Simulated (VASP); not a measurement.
# GW on BN, part 4 of 4

Wanted: how far GW moves the Kohn-Sham levels of BN. The cell has space group P6_3/mmc. The start is a cell from a database of measured crystal structures.

VASP 6.6.1, plane waves and PAW; the level of theory is named at each step.

So far, quasiparticle gap on the mesh (eV): step 4 (G0W0, ENCUTGW 100, bands in the sums 88) 5.75; step 6 (G0W0, ENCUTGW 140, bands in the sums 144) 5.84; step 8 (G0W0, ENCUTGW 180, bands in the sums 200) 5.92; step 10 (G0W0, ENCUTGW 220, bands in the sums 272) 5.98.

## (11) G0W0, one more run, ENCUTGW 140, bands in the sums 272

Level of this step: G0W0 on PBE; plane waves and PAW (B_GW, N_GW) (VASP).

A run with a slip in its input follows, to show how it looks in the output.

Input file INCAR:

```
SYSTEM = BN
PREC = Accurate
ENCUT = 450
ISMEAR = 0
SIGMA = 0.01
LREAL = .FALSE.
GGA = PE
NBANDS = 272
ALGO = EVGW0
NELMGW = 1
ENCUTGW = 140
NOMEGA = 48
PRECFOCK = Fast
NBANDSGW = 16
LWAVE = .FALSE.
LCHARG = .FALSE.
```

Input file POSCAR:

```
BN
1.0
    2.5039900000      0.0000000000      0.0000000000
   -1.2519950000      2.1685189508      0.0000000000
    0.0000000000      0.0000000000      6.6612000000
B N
2 2
Direct
    0.3333333333      0.6666666667      0.2500000000
    0.6666666667      0.3333333333      0.7500000000
    0.3333333333      0.6666666667      0.7500000000
    0.6666666667      0.3333333333      0.2500000000
```

Input file KPOINTS:

```
Automatic mesh
0
Gamma
6 6 4
0 0 0
```

Potentials, in the order of the species: B_GW and N_GW (PBE family, release 64).

Run with:

```console
> mpirun -np 8 vasp_std
```

What it wrote:

```text
[banner, memory and clock lines left out]
running    8 mpi-ranks, on    1 nodes
 distrk:  each k-point on    8 cores,    1 groups
 distr:  one band on    1 cores,    8 groups

 POSCAR found type information on POSCAR B N
 POSCAR found :  2 types and       4 ions
 [... a notice as in an earlier step ...]

 [... a notice as in an earlier step ...]

 LDA part: xc-table for (Slater+PW92), standard interpolation
 found WAVECAR, reading the header
 POSCAR, INCAR and KPOINTS ok, starting setup
 FFT: planning ... GRIDC
 FFT: planning ... GRID_SOFT
 FFT: planning ... GRID
 reading WAVECAR
 the WAVECAR file was read successfully
 initial charge from wavefunction
 available memory per node:     34.69 GB, setting MAXMEM to     35518

 The Fermi energy was updated, please check that it is located mid-gap
 values below the HOMO (VB) or above the LUMO (CB) will cause erroneous energies
 E-fermi :   4.4312

 calculate exact exchange contribution
|                                                                             |
|           W    W    AA    RRRRR   N    N  II  N    N   GGGG   !!!           |
|           W    W   A  A   R    R  NN   N  II  NN   N  G    G  !!!           |
|           W    W  A    A  R    R  N N  N  II  N N  N  G       !!!           |
|           W WW W  AAAAAA  RRRRR   N  N N  II  N  N N  G  GGG   !            |
|           WW  WW  A    A  R   R   N   NN  II  N   NN  G    G                |
|           W    W  A    A  R    R  N    N  II  N    N   GGGG   !!!           |
|                                                                             |
|     The derivative of the wavefunctions with respect to k (WAVEDER) can     |
|     not be found. You should redo the groundstate calculation using         |
|     LOPTICS=.TRUE. in order to write the WAVEDER dataset. However for       |
|     metals, the present setting is ok.                                      |
|                                                                             |

energies w=
    0.000    0.000    1.343    0.000    2.680    0.000    4.007    0.000
    5.319    0.000    6.613    0.000    7.887    0.000    9.138    0.000
   10.367    0.000   11.573    0.000   12.758    0.000   13.924    0.000
   15.072    0.000   16.207    0.000   17.331    0.000   18.447    0.000
   19.560    0.000   20.675    0.000   21.795    0.000   22.925    0.000
   24.072    0.000   25.240    0.000   26.435    0.000   27.666    0.000
   28.940    0.000   30.267    0.000   31.656    0.000   33.119    0.000
   34.670    0.000   36.327    0.000   38.110    0.000   40.041    0.000
   42.152    0.000   44.479    0.000   47.069    0.000   49.981    0.000
   53.293    0.000   57.106    0.000   61.557    0.000   66.837    0.000
   73.215    0.000   81.085    0.000   91.052    0.000  104.083    0.000
  121.841    0.000  147.426    0.000  187.383    0.000  258.297    0.000
 responsefunction array rank=     160
 LDA part: xc-table for (Slater+PW92), standard interpolation

 min. memory requirement per mpi rank    190.7 MB, per node   1525.7 MB

 allocating   6 responsefunctions rank=   160
 shmem allocating  48 responsefunctions rank=   160
 response function shared by NCSHMEM nodes    1
 Doing            6  frequencies on each core in blocks of           48
NQ=   1    0.0000    0.0000    0.0000,
|.........|.........|.........|.........|.........|.........|.........|.........
 performed        791000 updates of chi_q(r,r)
 total number of BLAS operations        122.27 Gflops
NQ=   2    0.1667    0.0000    0.0000,
|.........|.........|.........|.........|.........|.........|.........|.........
 performed       2234000 updates of chi_q(r,r)
 total number of BLAS operations        348.66 Gflops
NQ=   3    0.3333    0.0000    0.0000,
|.........|.........|.........|.........|.........|.........|.........|.........
 performed       3677000 updates of chi_q(r,r)
 total number of BLAS operations        556.07 Gflops
NQ=   4    0.5000    0.0000    0.0000,
|.........|.........|.........|.........|.........|.........|.........|.........
 performed       4737000 updates of chi_q(r,r)
 total number of BLAS operations        699.50 Gflops
NQ=   5    0.1667    0.1667    0.0000,
|.........|.........|.........|.........|.........|.........|.........|.........
 performed       6180000 updates of chi_q(r,r)
 total number of BLAS operations        922.67 Gflops
NQ=   6    0.3333    0.1667    0.0000,
|.........|.........|.........|.........|.........|.........|.........|.........
 performed       7832000 updates of chi_q(r,r)
 total number of BLAS operations       1163.64 Gflops
NQ=   7    0.3333    0.3333    0.0000,
|.........|.........|.........|.........|.........|.........|.........|.........
 performed       8771000 updates of chi_q(r,r)
 total number of BLAS operations       1294.53 Gflops
NQ=   8    0.0000    0.0000    0.2500,
|.........|.........|.........|.........|.........|.........|.........|.........
 performed       9710000 updates of chi_q(r,r)
 total number of BLAS operations       1452.47 Gflops
NQ=   9    0.1667    0.0000    0.2500,
|.........|.........|.........|.........|.........|.........|.........|.........
 performed      11310000 updates of chi_q(r,r)
 total number of BLAS operations       1710.65 Gflops
NQ=  10    0.3333    0.0000    0.2500,
|.........|.........|.........|.........|.........|.........|.........|.........
 performed      12910000 updates of chi_q(r,r)
 total number of BLAS operations       1958.04 Gflops
NQ=  11    0.5000    0.0000    0.2500,
|.........|.........|.........|.........|.........|.........|.........|.........
 performed      14353000 updates of chi_q(r,r)
 total number of BLAS operations       2165.44 Gflops
NQ=  12    0.1667    0.1667    0.2500,
|.........|.........|.........|.........|.........|.........|.........|.........
 performed      16110000 updates of chi_q(r,r)
 total number of BLAS operations       2429.29 Gflops
NQ=  13    0.3333    0.1667    0.2500,
|.........|.........|.........|.........|.........|.........|.........|.........
 performed      17971000 updates of chi_q(r,r)
 total number of BLAS operations       2692.73 Gflops
NQ=  14    0.3333    0.3333    0.2500,
|.........|.........|.........|.........|.........|.........|.........|.........
 performed      19031000 updates of chi_q(r,r)
 total number of BLAS operations       2833.96 Gflops
NQ=  15    0.0000    0.0000    0.5000,
|.........|.........|.........|.........|.........|.........|.........|.........
 performed      19822000 updates of chi_q(r,r)
 total number of BLAS operations       2987.97 Gflops
NQ=  16    0.1667    0.0000    0.5000,
|.........|.........|.........|.........|.........|.........|.........|.........
 performed      21265000 updates of chi_q(r,r)
 total number of BLAS operations       3214.36 Gflops
NQ=  17    0.3333    0.0000    0.5000,
|.........|.........|.........|.........|.........|.........|.........|.........
 performed      22708000 updates of chi_q(r,r)
 total number of BLAS operations       3434.33 Gflops
NQ=  18    0.5000    0.0000    0.5000,
|.........|.........|.........|.........|.........|.........|.........|.........
 performed      23768000 updates of chi_q(r,r)
 total number of BLAS operations       3573.38 Gflops
NQ=  19    0.1667    0.1667    0.5000,
|.........|.........|.........|.........|.........|.........|.........|.........
 performed      25211000 updates of chi_q(r,r)
 total number of BLAS operations       3806.29 Gflops
NQ=  20    0.3333    0.1667    0.5000,
|.........|.........|.........|.........|.........|.........|.........|.........
 performed      26863000 updates of chi_q(r,r)
 total number of BLAS operations       4043.70 Gflops
NQ=  21    0.3333    0.3333    0.5000,
|.........|.........|.........|.........|.........|.........|.........|.........
 performed      27802000 updates of chi_q(r,r)
 total number of BLAS operations       4162.97 Gflops
 resolving degeneracies of screened two electron integrals

 calculate QP shifts <psi_nk| G(iteration)W_0 |psi_nk>: iteration 1
 entering main loop
```

Run time: 63 s. Hardware: 8 MPI ranks of Intel Xeon 6975P-C (Granite Rapids), shared host; peak memory 2 GiB.

Parts of OUTCAR (step 11):

```text
   NELECT =      16.0000    total number of electrons

 E-fermi :   4.4312

 QP shifts <psi_nk| G(iteration)W_0 |psi_nk>: iteration 1
 for sc-GW calculations column KS-energies equals QP-energies in previous step
 and V_xc(KS)=  KS-energies - (<T + V_ion + V_H > + <T+V_H+V_ion>^1  + <V_x>^1)
 k-point   1 :       0.0000    0.0000    0.0000
  band No.  KS-energies  QP-energies   sigma(KS)   V_xc(KS)     V^pw_x(r,r')   Z            occupation Imag(sigma)
    ...
      5       0.9572      -0.8815     -20.4038     -18.1522     -22.6183       0.8166       2.0000       0.1232
      6       0.9572      -0.8815     -20.4038     -18.1522     -22.6183       0.8166       2.0000       0.1232
      7       0.9906      -0.8465     -20.4349     -18.1943     -22.6426       0.8199       2.0000       0.1226
      8       0.9906      -0.8465     -20.4349     -18.1943     -22.6426       0.8199       2.0000       0.1226
      9       7.5288       8.4715      -7.4926      -8.5762      -4.4047       0.8699       0.0000      -0.0989
     10      12.5664      14.2642     -11.3559     -13.4815      -6.9667       0.7987       0.0000      -0.2682
     11      13.8464      16.1874     -11.4170     -14.2067      -7.1999       0.8392       0.0000      -0.1378
     12      13.8464      16.1874     -11.4170     -14.2067      -7.1999       0.8392       0.0000      -0.1378
    ...

 k-point   2 :       0.1667    0.0000    0.0000
  band No.  KS-energies  QP-energies   sigma(KS)   V_xc(KS)     V^pw_x(r,r')   Z            occupation Imag(sigma)
    ...
      5      -1.0180      -3.0270     -19.8544     -17.3517     -22.4689       0.8027       2.0000       0.1635
      6      -0.9795      -2.9815     -19.8745     -17.3853     -22.4730       0.8043       2.0000       0.1621
      7       0.0617      -1.8364     -20.0882     -17.7492     -22.4661       0.8115       2.0000       0.1367
      8       0.1098      -1.7907     -20.1330     -17.8059     -22.5024       0.8167       2.0000       0.1358
      9       8.4283       9.4081      -7.5452      -8.6767      -4.3786       0.8659       0.0000      -0.1062
     10      12.0860      13.8690     -11.8573     -14.1064      -7.4490       0.7928       0.0000      -0.2694
     11      13.2839      15.3555     -11.1967     -13.6673      -6.9821       0.8385       0.0000      -0.1461
     12      13.4528      15.3570     -11.5836     -13.9982      -6.1372       0.7886       0.0000      -0.4867
    ...

[... 9 parts as in an earlier step ...]

[... 7 further parts left out ...]
```

The run converged, but on settings that are not sound, so its numbers are not to be trusted.

The fault in the input: no derivatives of the orbitals. 

## (12) Summary

This step: GW series: G0W0 on PBE; plane waves and PAW (VASP 6.6.1).

Derived from the runs above.

Numbers from this step:

```yaml
gap_extrapolated_to_a_complete_basis: 6.114 eV
direct_gap_extrapolated_to_a_complete_basis: 6.583 eV
```

Cost is wall time times ranks on a shared host, with the step that makes the empty bands. GW runs:

```csv
level,bands,ENCUTGW (eV),NOMEGA,k mesh,starting gap (eV),quasiparticle gap (eV),direct gap (eV),cost (core minutes)
G0W0,88,100,48,6x6x4,4.296,5.753,6.244,3.47
G0W0,144,140,48,6x6x4,4.296,5.841,6.325,7.23
G0W0,200,180,48,6x6x4,4.296,5.921,6.402,10.99
G0W0,272,220,48,6x6x4,4.296,5.977,6.453,13.17
```

## (13) What came out

```
G0W0 on PBE, 272 bands, ENCUTGW 220 eV, NOMEGA 48, mesh 6×6×4 : 4.296 → 5.977 eV
G0W0 on PBE, 88 bands, ENCUTGW 100 eV, NOMEGA 48, mesh 6×6×4  : 4.296 → 5.752 eV
gap at a complete basis (linear in ENCUTGW^-3/2)              : 6.11 eV
```

What this shows: G0W0 gives a quasiparticle gap of 5.977 eV on the mesh, 1.68 eV over the PBE gap on the same mesh. On mesh and path the starting valence top lies at (0.303, 0.303, 0) and the conduction bottom at (0.5, 0, 0), so the starting gap is indirect. The GW mesh misses an edge: at the starting level the gap along the path is 0.05 eV smaller, and with that offset the quasiparticle gap would be about 5.93 eV. The steps of the series move the gap by +88, +80, +56 meV; the last costs 1.2 times the one before. The last step lies outside a tolerance of 30 meV, picked for this account, and the last two together move the gap by +136 meV. Extrapolated from the last three points to a complete basis, the gap is 6.11 eV, +136 meV from the dearest run. The extrapolation removes the error of the response basis alone, at this mesh, ENCUT and data set. Not tabulated here, as repeats of values shown or as unfit to read for their mesh, reference level or band range: eps2 curves (empty bands); eps1 curves and static values (empty bands); gaps (empty bands). The run with no derivatives of the orbitals isn't used: without WAVEDER the long-wavelength part of the screening is missing, which converges slowly with the mesh. It gave 7.245 eV for the quasiparticle gap on the mesh, against 5.752 eV in the first run without the slip.

[Lines on the potential files, build, host, timing and source positions are cut from VASP's logs without a mark.]

[Logs are printed without paths, hosts, clocks, repeated set-up lines and the standing remarks that a program may print on its own settings, such as how far it seeks lower states.]

[Hosts, paths, dates, database ids (printed as entryN), source tags and the programs' standing remarks are cut or masked in the printed files.]

[Pressures printed for these runs are not shown converged in the cutoff: they can be off by several GPa and have the wrong sign.]

[In band tables of VASP the shares of atoms and orbitals are scaled to a sum of 1 inside the atoms' spheres.]
